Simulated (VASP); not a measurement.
# NbTe (P-6m2) in VASP: settings compared

Aim: see how the results for NbTe move with the level of theory and the settings. Levels: PBE, PBEsol. Tasks: single point, equation of state.

Program: VASP 6.6.1. These are calculated values, not measurements. Logs are shortened: lines on timing, memory, paths and dates and some standing lists are left out, and cuts for length are marked.

## (1) The structure

Symmetry: P-6m2, No. 187, hexagonal system. The conventional cell has a = 3.703 Å, b = 3.703 Å, c = 3.694 Å, α = 90.00°, β = 90.00°, γ = 120.00°. Te (site symmetry -6m2) is surrounded by 6 Nb at 2.83 Å. Nb (site symmetry -6m2) is surrounded by 6 Te at 2.83 Å.

The cell comes from a database or a generator and needn't be the stable form of this composition.

## (2) Single point, PBE

Input file INCAR:

```
SYSTEM = NbTe
PREC = Accurate
ENCUT = 520
EDIFF = 1E-7
ISMEAR = -1
SIGMA = 0.05
LREAL = .FALSE.
LASPH = .TRUE.
NELM = 60
ALGO = Normal
ISIF = 2
LWAVE = .FALSE.
LCHARG = .FALSE.
GGA = PE
NBANDS = 16
```

Input file KPOINTS:

```
Automatic mesh
0
G
  8 8 7
  0 0 0
```

Input file POSCAR:

```
NbTe
1.0
    3.7029743866      0.0000000000      0.0000000000
   -1.8514871933      3.2068698884      0.0000000000
    0.0000000000      0.0000000000      3.6942110000
Te Nb
1 1
Direct
    0.6666666667      0.3333333333      0.0000000000
    0.0000000000      0.0000000000      0.5000000000
```

Potentials or basis: VASP PAW PBE potentials, release 64 (Te, Nb_sv).

On the command line:

```sh
> cat potpaw_PBE.64/Te/POTCAR potpaw_PBE.64/Nb_sv/POTCAR > POTCAR
> mpirun -np 1 vasp_std > vasp.out
```

OUTCAR:

```text
SYSTEM = NbTe
   PREC = Accurate
   ENCUT = 520
   EDIFF = 1E-7
   ISMEAR = -1
   LREAL = .FALSE.
   LASPH = .TRUE.
   NELM = 60
   ISIF = 2
   GGA = PE

 ion  position               nearest neighbor table
   1  0.667  0.333  0.000-   2 2.83   2 2.83   2 2.83   2 2.83   2 2.83   2 2.83
   2  0.000  0.000  0.500-   1 2.83   1 2.83   1 2.83   1 2.83   1 2.83   1 2.83

  LATTYP: Found a hexagonal cell.
 ALAT       =     3.7029743866
 C/A-ratio  =     0.9976334196

  Lattice vectors:

 A1 = (   3.7029743866,   0.0000000000,   0.0000000000)
 A2 = (  -1.8514871933,   3.2068698884,   0.0000000000)
 A3 = (   0.0000000000,   0.0000000000,   3.6942110000)

Analysis of symmetry for initial positions (statically):
=====================================================================
 Subroutine PRICEL returns:
 Original cell was already a primitive cell.

 Routine SETGRP: Setting up the symmetry group for a
 hexagonal supercell.

 Subroutine GETGRP returns: Found 12 space group operations
 (whereof 12 operations were pure point group operations)
 out of a pool of 24 trial point group operations.

The static configuration has the point symmetry D_3h.

Analysis of symmetry for dynamics (positions and initial velocities):
=====================================================================
 Subroutine PRICEL returns:
 Original cell was already a primitive cell.

 Routine SETGRP: Setting up the symmetry group for a
 hexagonal supercell.

 Subroutine GETGRP returns: Found 12 space group operations
 (whereof 12 operations were pure point group operations)
 out of a pool of 24 trial point group operations.

The dynamic configuration has the point symmetry D_3h.

 Subroutine INISYM returns: Found 12 space group operations
 (whereof 12 operations are pure point group operations),
 and found     1 'primitive' translations

----------------------------------------------------------------------------------------

                                     Primitive cell

  volume of cell :      43.8686

  direct lattice vectors                    reciprocal lattice vectors
     3.702974387  0.000000000  0.000000000     0.270053178  0.155915275  0.000000000
    -1.851487193  3.206869888  0.000000000     0.000000000  0.311830550  0.000000000
     0.000000000  0.000000000  3.694211000     0.000000000  0.000000000  0.270693796

  length of vectors
[... 74 lines left out ...]
   ISTART =      0    job   : 0-new  1-cont  2-samecut
   ICHARG =      2    charge: 1-file 2-atom 10-const
   ISPIN  =      1    spin polarized calculation?
   LNONCOLLINEAR =      F non collinear calculations
   LSORBIT =      F    spin-orbit coupling
   LASPH  =      T    aspherical Exc in radial PAW
   ENCUT  =  520.0 eV  38.22 Ry    6.18 a.u.   6.89  6.89  6.87*2*pi/ulx,y,z
   NELM   =     60;   NELMIN=  2; NELMDL= -5     # of ELM steps
   EDIFF  = 0.1E-06   stopping-criterion for ELM
   LREAL  =      F    real-space projection
[... 7 lines left out ...]
   TEBEG  =    0.0;   TEEND  =   0.0 temperature during run
   PSTRESS=    0.0 pullay stress
   NELECT =      19.0000    total number of electrons
   NUPDOWN=      -1.0000    fix difference up-down
   EMIN   =  10.00;   EMAX   =-10.00  energy-range for DOS
   EFERMI =   0.00;   METHOD = LEGACY
   ISMEAR =    -1;   SIGMA  =   0.05  broadening in eV -4-tet -1-fermi 0-gaus
   EFERMI_NEDOS =   21; number of points for ismear=-14 and -15
   IALGO  =     38    algorithm
   IMIX   =      4    mixing-type and parameters
     AMIX     =   0.40;   BMIX     =  1.00
     AMIX_MAG =   1.60;   BMIX_MAG =  1.00
  volume/ion in A,a.u.               =      21.93       148.02
  Fermi-wavevector in a.u.,A,eV,Ry     =   1.238630  2.340671 20.874103  1.534203
  Thomas-Fermi vector in A             =   2.373147
   LORBIT       =      0    0 simple, 1 ext, 2 COOP (PROOUT), +10 PAW based schemes
   GGA     = PE    functional components
   LHFCALC =     F    Hartree Fock is set to
   AEXX    =    0.0000 exact exchange contribution
   IVDW    =     0    specifies the selected vdW correction
   LEPSILON=     F    determine dielectric tensor
   LRPA    =     F    only Hartree local field effects (RPA)
 non-spin polarized calculation
  energy-cutoff  :      520.00
  volume of cell :       43.87
 maximum number of plane-waves:      1190
 NGX is ok and might be reduce to    28
   NGX = 13   NGY = 13   NGZ = 13

 number of electron      18.9999998 magnetization

 Free energy of the ion-electron system (eV)
  ---------------------------------------------------
  ext. energy  EPLUGINS =         0.00000000
  ---------------------------------------------------
  free energy    TOTEN  =       -13.64036535 eV

  energy without entropy =      -13.62896275  energy(sigma->0) =      -13.63466405

 E-fermi :  11.0360     XC(G=0): -11.2769

 val. band max:       10.9907668933   @ k =   0.2500  -0.0000   0.0000
 cond. band min:      11.0488588237   @ k =   0.1250  -0.0000   0.2857
 fundamental gap:      0.0580919303
 Fermi energy:        11.0360257678

 k-point     1 :       0.0000    0.0000    0.0000
  band No.  band energies     occupation
      1     -44.5612      2.00000
      2     -20.7542      2.00000
      3     -20.5631      2.00000
      4     -20.5631      2.00000
      5      -3.2137      2.00000
      6       7.8809      2.00000
[... 433 lines left out ...]
      3     -20.6646      2.00000
      4     -20.5817      2.00000
      5      -1.5449      2.00000
      6       4.8026      2.00000
[... 8 lines left out ...]
     15      17.3055      0.00000
     16      19.6430      0.00000

 [... further k-points ...]

------------------------ aborting loop because EDIFF is reached ----------------------------------------

  FORCE on cell =-STRESS in cart. coord.  units (eV):
  Direction    XX          YY          ZZ          XY          YZ          ZX
  --------------------------------------------------------------------------------------
  -------------------------------------------------------------------------------------
  Total       -0.2878476     -0.2878476     -0.1190673      0.0000000      0.0000000     -0.0000000
  in kB      -10.5128242    -10.5128242     -4.3485985      0.0000000      0.0000000     -0.0000000
  external PRESSURE =      -8.4580823 kB  Pullay stress =       0.0000000 kB

 VOLUME and BASIS-vectors are now :
 -----------------------------------------------------------------------------
  energy-cutoff  :      520.00
  volume of cell :       43.87
      direct lattice vectors                 reciprocal lattice vectors
     3.702974387  0.000000000  0.000000000     0.270053178  0.155915275  0.000000000
    -1.851487193  3.206869888  0.000000000     0.000000000  0.311830550  0.000000000
     0.000000000  0.000000000  3.694211000     0.000000000  0.000000000  0.270693796

 POSITION                                       TOTAL-FORCE (eV/Angst)
 -----------------------------------------------------------------------------------
      1.85149      1.06896      0.00000        -0.000000      0.000000      0.000000
      0.00000      0.00000      1.84711         0.000000     -0.000000      0.000000
 -----------------------------------------------------------------------------------
    total drift:                               -0.000000      0.000000     -0.000000

  FREE ENERGIE OF THE ION-ELECTRON SYSTEM (eV)
  ---------------------------------------------------
  free  energy   TOTEN  =       -13.6403653479 eV

  energy  without entropy=      -13.6289627520  energy(sigma->0) =      -13.63466405
```

stdout:

```text
POSCAR found type information on POSCAR TeNb
 POSCAR found :  2 types and       2 ions
 scaLAPACK will be used
 LDA part: xc-table for (Slater+PW92), standard interpolation
 POSCAR, INCAR and KPOINTS ok, starting setup
 FFT: planning ... GRIDC
 FFT: planning ... GRID_SOFT
 FFT: planning ... GRID
 WAVECAR not read
 entering main loop
```

Wall time 32 s (1 thread of Intel Xeon Platinum 8259CL at 2.50GHz (Skylake/Cascade Lake), shared host); peak memory 0.17 GiB.

What came out:

| Item | Value |
| --- | --- |
| Free energy | -13.6404 eV |
| Pressure | -0.8 GPa |
| Band gap on the k mesh | none (metal or under the smearing width) |

The run has no spin-orbit coupling, so splittings on Te are missing.

## (3) Single point, PBE (atoms moved at random, drawn with an rms of 0.05 Å)

Input file INCAR:

```
ALGO = Normal ; EDIFF = 1E-7
ENCUT = 520 ; GGA = PE
ISIF = 2 ; ISMEAR = -1
LASPH = True ; LCHARG = False
LREAL = False ; LWAVE = False
NBANDS = 16 ; NELM = 100
PREC = Accurate ; SIGMA = 0.05
```

Input file KPOINTS:

```
k-points
0
Gamma
  8 8 7
```

Input file POSCAR:

```
NbTe
1.0
    3.7029743866      0.0000000000      0.0000000000
   -1.8514871933      3.2068698884      0.0000000000
    0.0000000000      0.0000000000      3.6942110000
Te Nb
1 1
Direct
    0.6653620000      0.3295180000     -0.0056360000
    0.0006730000     -0.0027150000      0.5068540000
```

Potentials or basis: VASP PAW PBE potentials, release 64 (Te, Nb_sv).

On the command line:

```sh
> cat potpaw_PBE.64/Te/POTCAR potpaw_PBE.64/Nb_sv/POTCAR > POTCAR
> mpirun -np 1 vasp_std > vasp.out
```

OUTCAR:

```text
EDIFF = 1E-7
   ENCUT = 520
   GGA = PE
   ISIF = 2
   ISMEAR = -1
   LASPH = True
   LREAL = False
   NELM = 100
   PREC = Accurate

 ion  position               nearest neighbor table
   1  0.665  0.330  0.994-   2 2.79   2 2.80   2 2.80   2 2.85   2 2.86   2 2.86
   2  0.001  0.997  0.507-   1 2.79   1 2.80   1 2.80   1 2.85   1 2.86   1 2.86

  LATTYP: Found a hexagonal cell.
 ALAT       =     3.7029743866
 C/A-ratio  =     0.9976334196

  Lattice vectors:

 A1 = (   3.7029743866,   0.0000000000,   0.0000000000)
 A2 = (  -1.8514871933,   3.2068698884,   0.0000000000)
 A3 = (   0.0000000000,   0.0000000000,   3.6942110000)

Analysis of symmetry for initial positions (statically):
=====================================================================
 Subroutine PRICEL returns:
 Original cell was already a primitive cell.

 Routine SETGRP: Setting up the symmetry group for a
 hexagonal supercell.

 Subroutine GETGRP returns: Found  1 space group operations
 (whereof  1 operations were pure point group operations)
 out of a pool of 24 trial point group operations.

The static configuration has the point symmetry C_1 .
[... 160 lines left out ...]

 E-fermi :  11.0357     XC(G=0): -11.2761

 val. band max:       10.9980497483   @ k =   0.2500  -0.0000   0.0000
 cond. band min:      11.0469236215   @ k =  -0.1250   0.0000   0.2857
 fundamental gap:      0.0488738732
 Fermi energy:        11.0356584321

 k-point     1 :       0.0000    0.0000    0.0000
  band No.  band energies     occupation
      1     -44.5600      2.00000
      2     -20.7535      2.00000
      3     -20.5641      2.00000
      4     -20.5611      2.00000
      5      -3.2134      2.00000
      6       7.8696      2.00000
[... 433 lines left out ...]
      3     -20.6843      2.00000
      4     -20.6056      2.00000
      5      -1.5730      2.00000
      6       4.1250      2.00000
[... 8 lines left out ...]
     15      17.5562      0.00000
     16      19.5611      0.00000

 [... further k-points ...]

------------------------ aborting loop because EDIFF is reached ----------------------------------------

  FORCE on cell =-STRESS in cart. coord.  units (eV):
  Direction    XX          YY          ZZ          XY          YZ          ZX
  --------------------------------------------------------------------------------------
  -------------------------------------------------------------------------------------
  Total       -0.2226501     -0.2668931     -0.0863339      0.0331705      0.0060580      0.0091109
  in kB       -8.1316686     -9.7475225     -3.1531015      1.2114608      0.2212497      0.3327513
  external PRESSURE =      -7.0107642 kB  Pullay stress =       0.0000000 kB

 VOLUME and BASIS-vectors are now :
 -----------------------------------------------------------------------------
  energy-cutoff  :      520.00
  volume of cell :       43.87
      direct lattice vectors                 reciprocal lattice vectors
     3.702974387  0.000000000  0.000000000     0.270053178  0.155915275  0.000000000
    -1.851487193  3.206869888  0.000000000     0.000000000  0.311830550  0.000000000
     0.000000000  0.000000000  3.694211000     0.000000000  0.000000000  0.270693796

 POSITION                                       TOTAL-FORCE (eV/Angst)
 -----------------------------------------------------------------------------------
      1.85372      1.05672      3.67339         0.050330      0.033540      0.441450
     -1.84397      3.19816      1.87243        -0.050330     -0.033540     -0.441450
 -----------------------------------------------------------------------------------
    total drift:                                0.000015     -0.000033     -0.000029

  FREE ENERGIE OF THE ION-ELECTRON SYSTEM (eV)
  ---------------------------------------------------
  free  energy   TOTEN  =       -13.6299939302 eV

  energy  without entropy=      -13.6185576435  energy(sigma->0) =      -13.62427579
```

OSZICAR:

```text
N       E                     dE             d eps       ncg     rms          rms(c)
DAV:   1     0.149024666072E+03    0.14902E+03   -0.96172E+03  7232   0.109E+03
DAV:   2    -0.407639517151E+01   -0.15310E+03   -0.14926E+03  9320   0.365E+02
DAV:   3    -0.138451995222E+02   -0.97688E+01   -0.96428E+01 13488   0.691E+01
DAV:   4    -0.140492598140E+02   -0.20406E+00   -0.20376E+00  8512   0.982E+00
DAV:   5    -0.140565260549E+02   -0.72662E-02   -0.72646E-02 12008   0.185E+00    0.702E+00
DAV:   6    -0.136553790012E+02    0.40115E+00   -0.13435E+00 11216   0.979E+00    0.306E+00
DAV:   7    -0.136358037048E+02    0.19575E-01   -0.68843E-02  8528   0.193E+00    0.164E+00
DAV:   8    -0.136298510826E+02    0.59526E-02   -0.20213E-02 10384   0.971E-01    0.214E-01
DAV:   9    -0.136299352100E+02   -0.84127E-04   -0.19140E-03  9856   0.337E-01    0.132E-01
DAV:  10    -0.136299997576E+02   -0.64548E-04   -0.29252E-04 10352   0.171E-01    0.194E-02
DAV:  11    -0.136299949060E+02    0.48517E-05   -0.24735E-05 10776   0.495E-02    0.160E-02
DAV:  12    -0.136299939130E+02    0.99296E-06   -0.15672E-06  9296   0.120E-02    0.197E-03
DAV:  13    -0.136299939302E+02   -0.17187E-07   -0.90462E-08  6896   0.244E-03
   1 F= -.13629994E+02 E0= -.13624276E+02  d E =-.114363E-01
```

stdout:

```text
POSCAR found type information on POSCAR TeNb
 POSCAR found :  2 types and       2 ions
 scaLAPACK will be used
 LDA part: xc-table for (Slater+PW92), standard interpolation
 POSCAR, INCAR and KPOINTS ok, starting setup
 FFT: planning ... GRIDC
 FFT: planning ... GRID_SOFT
 FFT: planning ... GRID
 WAVECAR not read
 entering main loop
```

It took 2.2 min on 1 thread of Intel Xeon Platinum 8259CL at 2.50GHz (Skylake/Cascade Lake), shared host; peak memory 0.28 GiB.

What came out:

```
Free energy            : -13.6300 eV
Pressure               : -0.7 GPa
Largest force          : 0.446 eV/Å
Band gap on the k mesh : none (metal or under the smearing width)
```

Forces in eV/Å, atoms in the order of the input:
```
Te   0.050  0.034  0.441
Nb  -0.050 -0.034 -0.441
```

[end of part 1 of 3]
